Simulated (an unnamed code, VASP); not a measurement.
**Bi2TeSO: VASP beside the unnamed code**

One calculation is typed for both programs; each brings its own data sets and cutoff. How far apart do they land? The cell is invented: As first built, before any earlier steps moved the atoms: it takes the Bi2TeO2 structure with some of its atoms replaced by other elements, volume scaled by an estimate. It may not be a known or stable phase. The cell comes out of the VASP series on this material, whose earlier steps may have relaxed, scaled or displaced it; both programs get it as it stands.

Method: plane waves, with VASP 6.6.1 beside it; relaxation of cell and atoms at BLYP, in the unnamed code.

## (1) The starting structure

It takes space group P1 (No. 1, triclinic). The conventional cell has a = 4.409 Å, b = 5.513 Å, c = 7.180 Å, α = 96.71°, β = 107.69°, γ = 94.93°. Bi has 2 O at 2.19 to 2.96 Å and 2 S at 2.72 to 3.00 Å and 2 Te at 3.05 to 3.72 Å nearest. Nearest to Bi lie 1 O at 2.15 Å and 2 S at 2.75 to 3.03 Å and 2 Te at 3.11 to 3.45 Å. Te has 4 Bi at 3.05 to 3.72 Å nearest. Nearest to S lie 4 Bi at 2.72 to 3.03 Å. Nearest to O lie 2 Bi at 2.15 to 2.19 Å. As first built, before any earlier steps moved the atoms: sites of the Bi2TeO2 structure (space group 5) filled with other elements, volume scaled by an estimate. Farther neighbours and most contacts between anions are not listed.

## (2) the unnamed code: relaxation of cell and atoms, BLYP

The unnamed code runs on its default PAW (the set named soft_2) files.

The relaxed volume is the usual yardstick between codes: its relative difference is about their pressure difference at one cell divided by the bulk modulus.

Input file input.yaml:

```yaml
crystal:
  lattice:
    - [3.7195244427, -4.0239535114, 0.6092789394]
    - [2.9718826662, 3.2569026724, -0.059353148]
    - [-2.7151464215, -0.3554570692, 6.6374162247]
  atoms:
    - { symbol: Bi, position: [0.7637539047, 0.6127390413, 0.3427372972] }
    - { symbol: Bi, position: [0.4418107744, 0.3225596126, 0.7052182235] }
    - { symbol: Te, position: [0.7835444916, 0.0485142154, 0.9737775742] }
    - { symbol: S, position: [0.2614168285, 0.7185019044, 0.4517080608] }
    - { symbol: O, position: [0.7319270007, 0.3021462264, 0.5285688442] }
hamiltonian:
  xc: blyp
  pseudopotentials: { kind: paw }
kpoints:
  mp_grid: { grid: [5, 7, 4] }
scf:
  occupations: { method: gaussian, width: 0.05 }
relax:
  f_tol: 0.01
  max_steps: 60
  cell: { stress_tol: 0.05 }
output:
  forces: true
  stress: true
```

Started as:

```console
dft run input.yaml --threads 4 --pin off --max-ram 9216MiB --backend cpu --events-out ev --progress --plain --runs-dir out
```

Numbers of over 12 decimals in the logs are rounded to 6 here.

What it wrote:

```text
Engine: dft, x86_64-unknown-linux-gnu
Pseudopotentials: kind: paw
Pseudopotential: Bi, paw, valence charge 15, recommended cutoff 420 eV (normal), Bi.paw
Pseudopotential: Te, paw, valence charge 16, recommended cutoff 420 eV (normal), Te.paw
Pseudopotential: S, paw, valence charge 6, recommended cutoff 420 eV (normal), S.paw
Pseudopotential: O, paw, valence charge 6, recommended cutoff 420 eV (normal), O.paw
Functional definition: BLYP
  parameter beta = 0.0042
  parameter a = 0.04918
  parameter b = 0.132
  parameter c = 0.2533
  parameter d = 0.349
  exchange = b88_x(beta = beta)
  correlation = lyp_c(a = a, b = b, c = c, d = d)
Crystal: 5 atoms, lattice volume = 163.799 Å³
Basis set: ecut = 420 eV, 3199 PW (Γ), exchange–correlation on 80×60×96 points (8 copies of the dense FFT grid, shifted against one another)
Bands: 35, of which v1, the nominal top of the filled ones, is band 29 counted from 1 (28 counted from 0)
Symmetry: 1 space group operations
Space group: P1 (ITA 1), of the structure as read, at distance tolerance 5.5e-5 Å
k-points: 71 of 140 (time reversal used)
Non-local potential: Bi, projectors of the file, l = 0: 2, l = 1: 2, l = 2: 2, l = 3: 2
Non-local potential: Te, projectors of the file, l = 0: 2, l = 1: 2, l = 2: 2, l = 3: 2
Non-local potential: S, projectors of the file, l = 0: 2, l = 1: 2, l = 2: 2
Non-local potential: O, projectors of the file, l = 0: 2, l = 1: 2, l = 2: 1
PAW form: soft (Blöchl's): semilocal exchange-correlation on the pseudo side does not see the compensation charge
PAW frozen core: Bi, regenerated for the run's functional, and the local potential with it (the file was generated under x = pbe(κ = 0.804, μ = 0.219515), c = pbe(β = 0.066725))
PAW frozen core: Te, regenerated for the run's functional, and the local potential with it (the file was generated under x = pbe(κ = 0.804, μ = 0.219515), c = pbe(β = 0.066725))
PAW frozen core: S, regenerated for the run's functional, and the local potential with it (the file was generated under x = pbe(κ = 0.804, μ = 0.219515), c = pbe(β = 0.066725))
PAW frozen core: O, regenerated for the run's functional, and the local potential with it (the file was generated under x = pbe(κ = 0.804, μ = 0.219515), c = pbe(β = 0.066725))
PAW one-centre angular grid: Bi, 590 points (default); XC on 64 Gauss nodes
PAW one-centre angular grid: Te, 590 points (default); XC on 64 Gauss nodes
PAW one-centre angular grid: S, 110 points (default); XC on 64 Gauss nodes
PAW one-centre angular grid: O, 110 points (default); XC on 64 Gauss nodes
Initial density: superposition of atomic densities (neutral atoms: chi_scale 0, normalization atom), corrected by the library's trained network
Initial wavefunctions: pseudopotential atomic-orbital guess
Functional: x = b88, c = lyp
SCF iter   1: F=—  HF=-33323.995769 eV  |F-HF|=—  |Δ(HF+E_count)|=         —  Δρ=9.48e-3  dr2=1.51e-1  ethr=1.77e-3  ⟨swp⟩=7.5  Hψ=11650  notcnv=0
preconditioner: auto → Resta (q_TF=auto, 2.295 Å⁻¹)  ε∞=4.6  [insulator: Δε(μ)=1.396 eV  Ē_g=7.819 eV  σ=0.050 eV  W_gap=1.00  n_scr=32 (ndim 8)  ℏωp=14.8 eV  f_vac=0.140  D(μ)=0.00/eV (n_scr^D=0)  ε∞_Penn≈4.6]
SCF iter   2: F=—  HF=-33323.969745 eV  |F-HF|=—  |Δ(HF+E_count)|=   2.60e-2  Δρ=5.27e-3  dr2=4.79e-2  ethr=2.61e-4  ⟨swp⟩=2.6  Hψ=4431  notcnv=0  defer=105
SCF iter   3: F=—  HF=-33323.962657 eV  |F-HF|=—  |Δ(HF+E_count)|=   7.09e-3  Δρ=1.70e-3  dr2=4.67e-3  ethr=8.26e-5  ⟨swp⟩=2.0  Hψ=3691  notcnv=0  defer=105
SCF iter   4: F=—  HF=-33323.962109 eV  |F-HF|=—  |Δ(HF+E_count)|=   5.48e-4  Δρ=6.16e-4  dr2=8.19e-4  ethr=8.05e-6  ⟨swp⟩=2.0  Hψ=2875  notcnv=0  defer=105
SCF iter   5: F=—  HF=-33323.962134 eV  |F-HF|=—  |Δ(HF+E_count)|=   2.47e-5  Δρ=1.27e-4  dr2=4.66e-5  ethr=1.41e-6  ⟨swp⟩=2.0  Hψ=3280  notcnv=0  defer=105
SCF iter   6: F=—  HF=-33323.962077 eV  |F-HF|=—  |Δ(HF+E_count)|=   5.61e-5  Δρ=3.23e-5  dr2=3.86e-6  ethr=8.04e-8  ⟨swp⟩=2.0  Hψ=3073  notcnv=0  defer=105
SCF iter   7: F=—  HF=-33323.962080 eV  |F-HF|=—  |Δ(HF+E_count)|=   2.71e-6  Δρ=1.12e-5  dr2=6.16e-7  ethr=6.66e-9  ⟨swp⟩=2.3  Hψ=3593  notcnv=0  defer=105
SCF iter   8: F=-33323.962080 eV  HF=-33323.962080 eV  |F-HF|=1.89e-8  |Δ(HF+E_count)|=   1.38e-7  Δρ=4.45e-6  dr2=7.20e-8  ethr=1.72e-10  ⟨swp⟩=5.0  Hψ=9964  notcnv=0
SCF 1 converged in 8 iterations: F = -33323.962080 eV  dr2 = 7.20e-8
  greatest PAW one-centre occupation: 0.999 electrons in one spin orbital (limit 2), on the Te atom at site 2 (counted from 0), in its partial waves of l = 2
relax step   1: F+E_penalty+E_count = -33323.96208032 eV  Δ(F+E_penalty+E_count) = +0.000e0 eV  max|allowed force component| = 4.818e-2 eV/Å  Δτ_max = 0.0000 Å  P = +0.098 GPa  Ω = 163.799 Å³  (8 SCF iters, dr2 threshold 1.00e-7 eV, accepted)
[... from here on, the SCF cycles and remarks between the steps are left out ...]
relax step   2: F+E_penalty+E_count = -33323.96414303 eV  Δ(F+E_penalty+E_count) = -2.063e-3 eV  max|allowed force component| = 3.634e-2 eV/Å  Δτ_max = 0.0218 Å  P = -0.031 GPa  Ω = 165.375 Å³  energy of the carried Pulay correction = -1.191e-3 eV  (6 SCF iters, dr2 threshold 4.27e-7 eV, accepted)
relax step   3: F+E_penalty+E_count = -33323.96464783 eV  Δ(F+E_penalty+E_count) = -5.048e-4 eV  max|allowed force component| = 2.650e-2 eV/Å  Δτ_max = 0.0259 Å  P = -0.027 GPa  Ω = 166.248 Å³  energy of the carried Pulay correction = -1.846e-3 eV  (7 SCF iters, dr2 threshold 8.25e-8 eV, accepted)
relax step   4: F+E_penalty+E_count = -33323.96530798 eV  Δ(F+E_penalty+E_count) = -6.601e-4 eV  max|allowed force component| = 2.140e-2 eV/Å  Δτ_max = 0.0069 Å  P = +0.008 GPa  Ω = 166.219 Å³  energy of the carried Pulay correction = -1.824e-3 eV  (6 SCF iters, dr2 threshold 4.39e-8 eV, accepted)
relax step   5: F+E_penalty+E_count = -33323.96563617 eV  Δ(F+E_penalty+E_count) = -3.282e-4 eV  max|allowed force component| = 1.505e-2 eV/Å  Δτ_max = 0.0076 Å  P = -0.008 GPa  Ω = 166.229 Å³  energy of the carried Pulay correction = -1.832e-3 eV  (7 SCF iters, dr2 threshold 2.86e-8 eV, accepted)
relax step   6: F+E_penalty+E_count = -33323.96570256 eV  Δ(F+E_penalty+E_count) = -6.639e-5 eV  max|allowed force component| = 8.775e-3 eV/Å  Δτ_max = 0.0070 Å  P = +0.006 GPa  Ω = 166.344 Å³  energy of the carried Pulay correction = -1.918e-3 eV  (7 SCF iters, dr2 threshold 1.42e-8 eV, accepted)
relax step   7: F+E_penalty+E_count = -33323.96565023 eV  Δ(F+E_penalty+E_count) = +5.233e-5 eV  max|allowed force component| = 5.904e-3 eV/Å  Δτ_max = 0.0056 Å  P = +0.005 GPa  Ω = 166.517 Å³  energy of the carried Pulay correction = -2.047e-3 eV  (9 SCF iters, accepted)
relax step   8: F+E_penalty+E_count = -33323.96820424 eV  Δ(F+E_penalty+E_count) = -2.554e-3 eV  max|allowed force component| = 5.865e-3 eV/Å  Δτ_max = 0.0000 Å  P = +0.023 GPa  Ω = 166.517 Å³  stress off target by 4.42e-2 GPa  SCF on the basis re-selected at this cell (its energy is not comparable with the rows above)  (7 SCF iters)
basis re-selected at this cell: Δ(F+E_penalty+E_count) = -2.554e-3 eV, ΔP = +0.018 GPa vs the last step (what re-selecting the basis moved, of the pressure what is left beyond the Pulay correction that the steps carried, after the strain that the cell walked since its last selection, with what the two solves' SCF thresholds leave and, on support functions, any second-order correction that the steps lacked; it is no m [...]
SCF converged after 7 iterations
Free energy (F): -33323.968204 eV
Harris-Foulkes:  -33323.968204 eV  (|F-HF|=2.18e-11)
Internal energy: -33323.968204 eV  (E = F + TS)
E sigma→0 (E₀):  -33323.968204 eV
Fermi energy:    6.115767 eV
--- Per-component energies (eV) ---
  E_band       = -640.698747
  E_kinetic    = 1062.262618
  E_local      = -6121.084146  (includes V_loc(G=0)·N_el)
  E_nonlocal   = 883.787367
  E_hartree    = 2540.226528
  E_xc         = -588.414164
  E_vxc        = -560.339873  (∫ρ·V_xc dr)
  E_paw        = -26835.552280  (= ΣΔE_a)
  E_vpaw       = -985.778921  (= ΣTr[D̂ρ^β])
  E_aug_tail   = 0.001131  (compensation charges beyond the density's cutoff)
  E_ewald      = -4265.018428
  E_core_change = -0.176830  (= ΣΔE_core)
  E_smearing   = -0.000000  (= −TS)
  E_closure    = 0.000000  (closes the sum)
  Σ components = -33323.968204   (vs F -33323.968204, Δ=0.00e0)
--- Forces (eV/Å), atoms counted from 1 ---
  atom   1  Bi    -0.00574509     0.00063469     0.00184798
  atom   2  Bi     0.00049599    -0.00521339    -0.00302897
  atom   3  Te     0.00029428     0.00138975    -0.00062290
  atom   4  S      0.00363191    -0.00069553     0.00586452
  atom   5  O      0.00132304     0.00388564    -0.00406097
  max |Σ_I F_I| component: 1.16e-6 eV/Å
--- Stress (GPa, compression-positive) ---
        0.008262      -0.006351       0.017622
       -0.006351       0.038959      -0.004353
        0.017622      -0.004353       0.021917
  P = ⅓ Tr σ = 0.0230 GPa (0.230 kbar)
--- Relaxed structure (7 steps of the walk, 7 accepted, 1 SCFs on fresh bases) ---
  F+E_penalty+E_count = -33323.96820424 eV   max|allowed force component| = 5.865e-3 eV/Å   (the final SCF, on the basis selected at the relaxed cell)
  cell:  # Å, volume = 166.5168 Å³
    - [3.734127, -4.130309, 0.637267]
    - [2.955609, 3.314800, -0.077650]
    - [-2.704690, -0.395524, 6.610838]
  atoms:
    - { symbol: Bi, position: [0.770915, 0.613974, 0.346251] }
    - { symbol: Bi, position: [0.441122, 0.314241, 0.703247] }
    - { symbol: Te, position: [0.776022, 0.057252, 0.973449] }
    - { symbol: S, position: [0.263437, 0.710670, 0.448335] }
    - { symbol: O, position: [0.730956, 0.308325, 0.530728] }
```

The job ended after 55 s (4 threads of AMD EPYC 7B13 (Zen 3), shared host; peak memory 0.75 GiB).

(Continued in part 2 of 2.)

[Lines on the potential files, build, host, timing and source positions are cut from VASP's logs without a mark.]

[Logs are printed without paths, hosts, clocks, repeated set-up lines and the standing remarks that a program may print on its own settings, such as how far it seeks lower states.]

[Hosts, paths, dates, database ids (printed as entryN), source tags and the programs' standing remarks are cut or masked in the printed files.]
